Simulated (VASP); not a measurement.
# A point defect in Bi2Se3 (Paraguanajuatite), part 5 of 7

How easily does a point defect form in Bi2Se3 (Paraguanajuatite)? The host is relaxed first, then a supercell is run with and without the defect. The start is a cell from a database of measured crystal structures.

VASP 6.6.1, plane waves and PAW; the level of theory is named at each step.

So far. Step 2 (The host at zero pressure): An edge changed by 6 % against the database cell. Without a dispersion term, weakly bound directions of a crystal swell by this much or more. Step 3 (Relax the host again, on a new basis): The start already met the threshold, so nothing moved.

### Step 5. The perfect supercell

This step: r2SCAN; plane waves and PAW (Bi, Se) (VASP 6.6.1).

System of this step: Bi2Se3 (Paraguanajuatite). The structure is trigonal, space group R-3m (No. 166). Conventional cell: a = 4.154 Å, b = 4.154 Å, c = 30.424 Å, α = 90.00°, β = 90.00°, γ = 120.00°. Nearest to Bi lie 6 Se at 2.86 to 3.08 Å. Se has 3 Bi at 2.86 Å nearest. Nearest to Se lie 6 Bi at 3.08 Å. Farther neighbours and most contacts between anions are not listed.

The same cell, mesh and cutoff without the defect give the energy to subtract and, in a gapped host, the band edges to count from, so that most errors cancel.

INCAR reads:

```
SYSTEM = Bi2Se3
PREC = Normal
ENCUT = 300
EDIFF = 1E-05
NELM = 120
ISMEAR = 0
SIGMA = 0.05
LREAL = Auto
ALGO = Normal
METAGGA = R2SCAN
LASPH = .TRUE.
NBANDS = 108
LORBIT = 11
LWAVE = .FALSE.
LCHARG = .FALSE.
KPAR = 4
```

POSCAR reads:

```
Bi2Se3
1.0
    2.0770736325      3.5975970624     30.4239748341
   -2.0770736325      1.1991990208     10.1413249447
    0.0000000000     -7.1951941251     30.4239748341
Bi Se
12 18
Direct
    0.3015527977      0.3015527977      0.2010351984
    0.3015527976      0.3015527976      0.5343685318
    0.3015527977      0.3015527976      0.8677018651
    0.8015527977      0.8015527976      0.2010351984
    0.8015527976      0.8015527976      0.5343685318
    0.8015527976      0.8015527977      0.8677018651
    0.1984472024      0.1984472024      0.1322981349
    0.1984472023      0.1984472023      0.4656314682
    0.1984472024      0.1984472023      0.7989648016
    0.6984472023      0.6984472024      0.1322981349
    0.6984472023      0.6984472024      0.4656314682
    0.6984472024      0.6984472024      0.7989648016
    0.3906682452      0.3906682452      0.2604454968
    0.3906682452      0.3906682452      0.5937788301
    0.3906682451      0.3906682451      0.9271121634
    0.8906682451      0.8906682452      0.2604454968
    0.8906682451      0.8906682452      0.5937788301
    0.8906682452      0.8906682452      0.9271121634
    0.1093317549      0.1093317548      0.0728878366
    0.1093317548      0.1093317548      0.4062211699
    0.1093317549      0.1093317548      0.7395545032
    0.6093317548      0.6093317549      0.0728878366
    0.6093317549      0.6093317549      0.4062211699
    0.6093317549      0.6093317548      0.7395545032
    0.0000000000      0.0000000000      0.0000000000
    0.0000000000      0.0000000000      0.3333333333
    0.0000000000      0.0000000000      0.6666666667
    0.5000000000      0.5000000000      0.0000000000
    0.5000000000      0.5000000000      0.3333333333
    0.5000000000      0.5000000000      0.6666666667
```

KPOINTS reads:

```
Automatic mesh
0
Gamma
2 4 1
0 0 0
```

PAW data sets: Bi and Se (PBE family, release 64).

On the command line:

```console
$ mpirun -np 4 vasp_std
```

Output:

```text
[banner, memory and clock lines left out]
running    4 mpi-ranks, on    1 nodes
 distrk:  each k-point on    1 cores,    4 groups
 distr:  one band on    1 cores,    1 groups

 POSCAR found type information on POSCAR BiSe
 POSCAR found :  2 types and      30 ions
 [... a notice as in an earlier step ...]

 LDA part: xc-table for (None), standard interpolation
 POSCAR, INCAR and KPOINTS ok, starting setup
 FFT: planning ... GRIDC
 FFT: planning ... GRID_SOFT
 FFT: planning ... GRID
 WAVECAR not read
 entering main loop
       N       E                     dE             d eps       ncg     rms          rms(c)
DAV:   1    -0.132266645075E+03   -0.13227E+03   -0.47618E+04  1296   0.846E+02
DAV:   2    -0.918913710518E+03   -0.78665E+03   -0.75891E+03  1616   0.176E+02
DAV:   3    -0.100055928145E+04   -0.81646E+02   -0.80389E+02  1536   0.606E+01
DAV:   4    -0.100347851195E+04   -0.29192E+01   -0.29032E+01  1880   0.114E+01
DAV:   5    -0.100353386718E+04   -0.55355E-01   -0.55272E-01  1688   0.167E+00    0.164E+01
DAV:   6    -0.971370388459E+03    0.32163E+02   -0.20424E+01  1456   0.104E+01    0.111E+01
DAV:   7    -0.972173168967E+03   -0.80278E+00   -0.47001E+00  1528   0.447E+00    0.677E+00
DAV:   8    -0.972398201672E+03   -0.22503E+00   -0.74251E-01  1848   0.198E+00    0.212E+00
DAV:   9    -0.972407623911E+03   -0.94222E-02   -0.13212E-01  1608   0.106E+00    0.666E-01
DAV:  10    -0.972411212552E+03   -0.35886E-02   -0.35038E-02  1552   0.360E-01    0.385E-01
DAV:  11    -0.972411957932E+03   -0.74538E-03   -0.43692E-03  1648   0.201E-01    0.130E-01
DAV:  12    -0.972412066473E+03   -0.10854E-03   -0.94883E-04  1536   0.788E-02    0.518E-02
DAV:  13    -0.972412109306E+03   -0.42833E-04   -0.26452E-04  1904   0.412E-02    0.334E-02
DAV:  14    -0.972412117060E+03   -0.77545E-05   -0.59313E-05  1416   0.166E-02
   1 F= -.97241212E+03 E0= -.97241212E+03  d E =-.149583E-11
```

Elapsed: 19 min, on 4 MPI ranks of Intel Xeon 6975P-C (Granite Rapids), shared host; peak memory 7.6 GiB; 76 min of CPU time.

From OUTCAR (step 5):

```text
   k-points           NKPTS =      6   k-points in BZ     NKDIM =      6   number of bands    NBANDS=    108

   ENCUT  =  300.0 eV  22.05 Ry    4.70 a.u.  43.37 14.72 44.15*2*pi/ulx,y,z

   NELECT =     168.0000    total number of electrons

 E-fermi :   3.4691

 k-point     1 :       0.0000    0.0000    0.0000
  band No.  band energies     occupation
    ...
     80       2.8374      2.00000
     81       2.8374      2.00000
     82       2.8391      2.00000
     83       2.8391      2.00000
     84       3.2368      2.00000
     85       4.0965      0.00000
     86       4.7625      0.00000
     87       4.8515      0.00000
     88       4.8515      0.00000
     89       5.2391      0.00000
    ...

  Total        1.3566060      1.2432680      1.3191539      0.7759416     -0.2916336     -0.9056051
  in kB        2.3901435      2.1904582      2.3241582      1.3670968     -0.5138161     -1.5955451
  external PRESSURE =       2.3015867 kB  Pullay stress =       0.0000000 kB

 POSITION                                       TOTAL-FORCE (eV/Angst)
 -----------------------------------------------------------------------------------
      0.00000      0.00000     18.34887         0.005147      0.003519     -0.079539
      0.00000     -2.39840     28.49019         0.005147      0.003519     -0.079539
      0.00000     -4.79680     38.63152         0.005147      0.003519     -0.079539
      0.00000      2.39840     38.63152         0.005147      0.003519     -0.079539
      0.00000     -0.00000     48.77284         0.005147      0.003519     -0.079539
     -0.00000     -2.39840     58.91417         0.005147      0.003519     -0.079539
      0.00000      0.00000     12.07511        -0.005147     -0.003519      0.079539
      0.00000     -2.39840     22.21643        -0.005147     -0.003519      0.079539
      0.00000     -4.79680     32.35776        -0.005147     -0.003519      0.079539
     -0.00000      2.39840     32.35776        -0.005147     -0.003519      0.079539
     -0.00000     -0.00000     42.49908        -0.005147     -0.003519      0.079539
      0.00000     -2.39840     52.64041        -0.005147     -0.003519      0.079539
      0.00000     -0.00000     23.77136        -0.006413      0.002547     -0.056709
      0.00000     -2.39840     33.91269        -0.006413      0.002547     -0.056709
      0.00000     -4.79680     44.05401        -0.006413      0.002547     -0.056709
     -0.00000      2.39840     44.05401        -0.006413      0.002547     -0.056709
     -0.00000     -0.00000     54.19534        -0.006413      0.002547     -0.056709
      0.00000     -2.39840     64.33666        -0.006413      0.002547     -0.056709
      0.00000     -0.00000      6.65261         0.006413     -0.002547      0.056709
      0.00000     -2.39840     16.79394         0.006413     -0.002547      0.056709
      0.00000     -4.79680     26.93526         0.006413     -0.002547      0.056709
     -0.00000      2.39840     26.93526         0.006413     -0.002547      0.056709
      0.00000      0.00000     37.07659         0.006413     -0.002547      0.056709
      0.00000     -2.39840     47.21791         0.006413     -0.002547      0.056709
[...]
-----------------------------------------------------------------------------------
    total drift:                                0.000000     -0.000000     -0.000002

  FREE ENERGIE OF THE ION-ELECTRON SYSTEM (eV)
  ---------------------------------------------------
  free  energy   TOTEN  =      -972.4121170604 eV

  energy  without entropy=     -972.4121170604  energy(sigma->0) =     -972.41211706

[... 15 further parts left out ...]
```

This step gave:

| Quantity | Value |
| --- | --- |
| electrons | 168 |
| free energy (TOTEN) | -972.4121 eV |
| Fermi energy | 3.469 eV |
| gap on the k-mesh | 0.8597 eV |

Force (size) by element, in eV/Å:

| element | atoms | mean | spread (r.m.s.) | least | largest |
| --- | --- | --- | --- | --- | --- |
| Bi | 12 | 0.0798 | 0.0000 | 0.0798 | 0.0798 |
| Se | 18 | 0.0381 | 0.0269 | 0.0000 | 0.0571 |

The atoms with the largest values:

| atom | x, y, z (Å) | force (eV/Å) |
| --- | --- | --- |
| Bi1 | 0.00, 0.00, 18.35 | 0.0051, 0.0035, -0.0795 |
| Bi2 | 0.00, -2.40, 28.49 | 0.0051, 0.0035, -0.0795 |
| Bi3 | 0.00, -4.80, 38.63 | 0.0051, 0.0035, -0.0795 |
| Bi4 | 0.00, 2.40, 38.63 | 0.0051, 0.0035, -0.0795 |
| Bi5 | 0.00, 0.00, 48.77 | 0.0051, 0.0035, -0.0795 |
| Bi6 | 0.00, -2.40, 58.91 | 0.0051, 0.0035, -0.0795 |
| Bi7 | 0.00, 0.00, 12.08 | -0.0051, -0.0035, 0.0795 |
| Bi8 | 0.00, -2.40, 22.22 | -0.0051, -0.0035, 0.0795 |

No direct gap is given, since this cell folds other wave vectors onto the zone centre.

The perfect cell has a gap of 0.86 eV on this mesh, with its valence-band top at 3.237 eV, and charged states follow.

### Step 6. Reference Se

This step: r2SCAN; plane waves and PAW (Se) (VASP 6.6.1).

System of this step: Se. It takes space group P3_121 (No. 152, trigonal). The conventional cell has a = 4.505 Å, b = 4.505 Å, c = 4.979 Å, α = 90.00°, β = 90.00°, γ = 120.00°. Se has 2 Se at 2.38 Å nearest.

The reference for Se is its crystal, relaxed at the cutoff of the large cell.

INCAR reads:

```
SYSTEM = Se
PREC = Normal
ENCUT = 300
EDIFF = 1E-05
NELM = 120
ISMEAR = 0
SIGMA = 0.1
LREAL = Auto
ALGO = Normal
METAGGA = R2SCAN
LASPH = .TRUE.
NBANDS = 15
LORBIT = 11
LWAVE = .FALSE.
LCHARG = .FALSE.
KPAR = 4
IBRION = 2
NSW = 25
ISIF = 3
EDIFFG = -0.02
POTIM = 0.4
```

POSCAR reads:

```
Se
1.0
    4.5048207049      0.0000000000      0.0000000000
   -2.2524103524      3.9012891699      0.0000000000
    0.0000000000      0.0000000000      4.9787963167
Se
3
Direct
    0.2178929800      0.0000000000      0.3333333300
    0.0000000000      0.2178929800      0.6666666700
    0.7821070200      0.7821070200      0.0000000000
```

KPOINTS reads:

```
Automatic mesh
0
Gamma
7 7 6
0 0 0
```

PAW data sets: Se (PBE family, release 64).

On the command line:

```console
$ mpirun -np 4 vasp_std
```

Output:

```text
[banner, memory and clock lines left out]
running    4 mpi-ranks, on    1 nodes
 distrk:  each k-point on    1 cores,    4 groups
 distr:  one band on    1 cores,    1 groups

 POSCAR found type information on POSCAR Se
 POSCAR found :  1 types and       3 ions
|                                                                             |
|               ----> ADVICE to this user running VASP <----                  |
|                                                                             |
|     You have a (more or less) 'small supercell' and for smaller cells       |
|     it is recommended to use the reciprocal-space projection scheme!        |
|     The real-space optimization is not efficient for small cells and it     |
|     is also less accurate ...                                               |
|     Therefore, set LREAL=.FALSE. in the INCAR file.                         |
|                                                                             |

 [... a notice as in an earlier step ...]

 LDA part: xc-table for (None), standard interpolation
 POSCAR, INCAR and KPOINTS ok, starting setup
 FFT: planning ... GRIDC
 FFT: planning ... GRID_SOFT
 FFT: planning ... GRID
 WAVECAR not read
 entering main loop
       N       E                     dE             d eps       ncg     rms          rms(c)
DAV:   1     0.280418482050E+02    0.28042E+02   -0.53837E+03  1200   0.652E+02
DAV:   2    -0.426334712395E+02   -0.70675E+02   -0.67788E+02  1606   0.139E+02
DAV:   3    -0.464517686498E+02   -0.38183E+01   -0.38071E+01  1403   0.374E+01
DAV:   4    -0.464746672838E+02   -0.22899E-01   -0.22893E-01  1620   0.343E+00
DAV:   5    -0.464748416689E+02   -0.17439E-03   -0.17438E-03  1431   0.284E-01    0.696E+00
DAV:   6    -0.429034828717E+02    0.35714E+01   -0.52490E-01  1200   0.532E+00    0.484E+00
DAV:   7    -0.429185817133E+02   -0.15099E-01   -0.13805E-01  1592   0.266E+00    0.896E-01
DAV:   8    -0.429146341154E+02    0.39476E-02   -0.11228E-02  1375   0.726E-01    0.143E-01
DAV:   9    -0.429150287950E+02   -0.39468E-03   -0.10426E-03  1627   0.194E-01    0.707E-02
DAV:  10    -0.429151989397E+02   -0.17014E-03   -0.20062E-04  1354   0.102E-01    0.435E-02
DAV:  11    -0.429152124568E+02   -0.13517E-04   -0.30021E-05  1529   0.397E-02    0.827E-03
DAV:  12    -0.429152133428E+02   -0.88599E-06   -0.13754E-06   789   0.877E-03
   1 F= -.42915213E+02 E0= -.42915213E+02  d E =-.429152E+02
 curvature:   0.00 expect dE= 0.000E+00 dE for cont linesearch  0.000E+00
 trial: gam= 0.00000 g(F)=  0.112E-03 g(S)=  0.624E-04 ort = 0.000E+00 (trialstep = 0.100E+01)
 search vector abs. value=  0.175E-03
 bond charge predicted
       N       E                     dE             d eps       ncg     rms          rms(c)
DAV:   1    -0.429153270390E+02   -0.11458E-03   -0.46029E-03  1214   0.399E-01    0.476E-02
DAV:   2    -0.429153255082E+02    0.15308E-05   -0.26527E-04  1641   0.966E-02    0.292E-02
DAV:   3    -0.429153160933E+02    0.94149E-05   -0.24999E-05  1071   0.304E-02
   2 F= -.42915316E+02 E0= -.42915316E+02  d E =-.102750E-03
[...]
3 F= -.42915319E+02 E0= -.42915319E+02  d E =-.105306E-03
 curvature:  -0.64 expect dE=-0.531E-04 dE for cont linesearch -0.544E-07
 trial: gam= 0.45356 g(F)=  0.225E-05 g(S)=  0.808E-04 ort = 0.385E-05 (trialstep = 0.106E+01)
 search vector abs. value=  0.122E-03
 bond charge predicted
       N       E                     dE             d eps       ncg     rms          rms(c)
DAV:   1    -0.429154029932E+02   -0.85447E-04   -0.36424E-03  1284   0.342E-01    0.439E-02
DAV:   2    -0.429153827425E+02    0.20251E-04   -0.98556E-05  1557   0.636E-02    0.210E-02
DAV:   3    -0.429153795208E+02    0.32217E-05   -0.29070E-05  1386   0.334E-02
   4 F= -.42915380E+02 E0= -.42915380E+02  d E =-.608718E-04
 trial-energy change:   -0.000061  1 .order   -0.000062   -0.000090   -0.000034
 step:   1.7053(harm=  1.7053)  dis= 0.00055  next Energy=   -42.915391 (dE=-0.723E-04)
 reached required accuracy - stopping structural energy minimisation
```

Wall time 15 s (4 MPI ranks); peak memory 0.54 GiB.

From OUTCAR (step 6):

```text
   k-points           NKPTS =     40   k-points in BZ     NKDIM =     40   number of bands    NBANDS=     15

   ENCUT  =  300.0 eV  22.05 Ry    4.70 a.u.   6.36  6.36  7.03*2*pi/ulx,y,z

   NELECT =      18.0000    total number of electrons

 E-fermi :   2.2538

 k-point     1 :       0.0000    0.0000    0.0000
  band No.  band energies     occupation
    ...
      5      -2.2126      2.00000
      6      -1.8973      2.00000
      7      -0.2997      2.00000
      8      -0.2997      2.00000
      9       1.3730      2.00000
     10       4.0233      0.00000
     11       4.0233      0.00000
     12       4.3444      0.00000
     13       8.2513      0.00000
     14       8.7972      0.00000
    ...

  Total        0.0171922      0.0171922      0.0418513      0.0000000      0.0000000      0.0000000
  in kB        0.3149850      0.3149850      0.7667747      0.0000000      0.0000000      0.0000000
  external PRESSURE =       0.4655816 kB  Pullay stress =       0.0000000 kB

 POSITION                                       TOTAL-FORCE (eV/Angst)
 -----------------------------------------------------------------------------------
      0.97860     -0.00000      1.66213         0.005338     -0.000000      0.000000
     -0.48930      0.84749      3.32427        -0.002669      0.004623      0.000000
      1.76072      3.04966      0.00000        -0.002669     -0.004623     -0.000000
 -----------------------------------------------------------------------------------
    total drift:                               -0.000002     -0.000013     -0.000001

  FREE ENERGIE OF THE ION-ELECTRON SYSTEM (eV)
  ---------------------------------------------------
  free  energy   TOTEN  =       -42.9153795208 eV

  energy  without entropy=      -42.9153795208  energy(sigma->0) =      -42.91537952

[... 1 part as in an earlier step ...]

[... 15 further parts left out ...]
```

CONTCAR:

```
Se
   1.00000000000000
     4.5000465352131069   -0.0000000000000611    0.0000000000000000
    -2.2500232675566592    3.8971546176693224    0.0000000000000000
    -0.0000000000000000    0.0000000000000000    4.9864042289836288
  Se
     3
Direct
     0.2174642744850415    0.0000000000000000    0.3333333300000021
     0.0000000000000000    0.2174642744850416    0.6666666699999979
     0.7825357255149585    0.7825357255149585    0.0000000000000000
```

The run keeps the 6 symmetry operations of its start, so it cannot find a distortion of lower symmetry.

The steps of the relaxation:

| step | energy less that of the first step (eV) | largest force (eV/Å) | pressure (GPa) | volume (Å³) |
| --- | --- | --- | --- | --- |
| 1 | 0.0000 | 0.0311 | -0.05 | 87.50 |
| 2 | -0.0001 | 0.0024 | 0.03 | 87.42 |
| 3 | -0.0001 | 0.0044 | 0.05 | 87.39 |
| 4 | -0.0002 | 0.0053 | 0.05 | 87.45 |

| conventional cell, symmetrised | before | after | change |
| --- | --- | --- | --- |
| a (Å) | 4.505 | 4.500 | -0.1 % |
| b (Å) | 4.505 | 4.500 | -0.1 % |
| c (Å) | 4.979 | 4.986 | +0.2 % |
| volume (Å³/atom) | 29.17 | 29.15 | -0.1 % |

The relaxed structure:

```xyz
3
Lattice="4.5000 0.0000 0.0000 -2.2500 3.8972 0.0000 0.0000 0.0000 4.9864" Properties=species:S:1:pos:R:3 pbc="T T T"
Se    0.9786    0.0000    1.6621
Se   -0.4893    0.8475    3.3243
Se    1.7607    3.0497    0.0000
```

This step gave:

```yaml
electronic_cycles: 20
electrons: 18
free_energy_toten: -42.92 eV
fermi_energy: 2.254 eV
gap_on_the_k_mesh: 1.483 eV
least_direct_gap_on_the_k_mesh: 1.693 eV
```

The run ended after 4 ionic steps, 0.000 eV below its first step, once forces and stress met EDIFFG = -0.02.

Energy at zero smearing: -42.91538 eV.

(Part 5 of 7 ends here.)

[Lines on the potential files, build, host, timing and source positions are cut from VASP's logs without a mark.]

[Logs are printed without paths, hosts, clocks, repeated set-up lines and the standing remarks that a program may print on its own settings, such as how far it seeks lower states.]

[Hosts, paths, dates, database ids (printed as entryN), source tags and the programs' standing remarks are cut or masked in the printed files.]

[In band tables of VASP the shares of atoms and orbitals are scaled to a sum of 1 inside the atoms' spheres.]

[Runs that stopped without an error message from VASP are left out.]
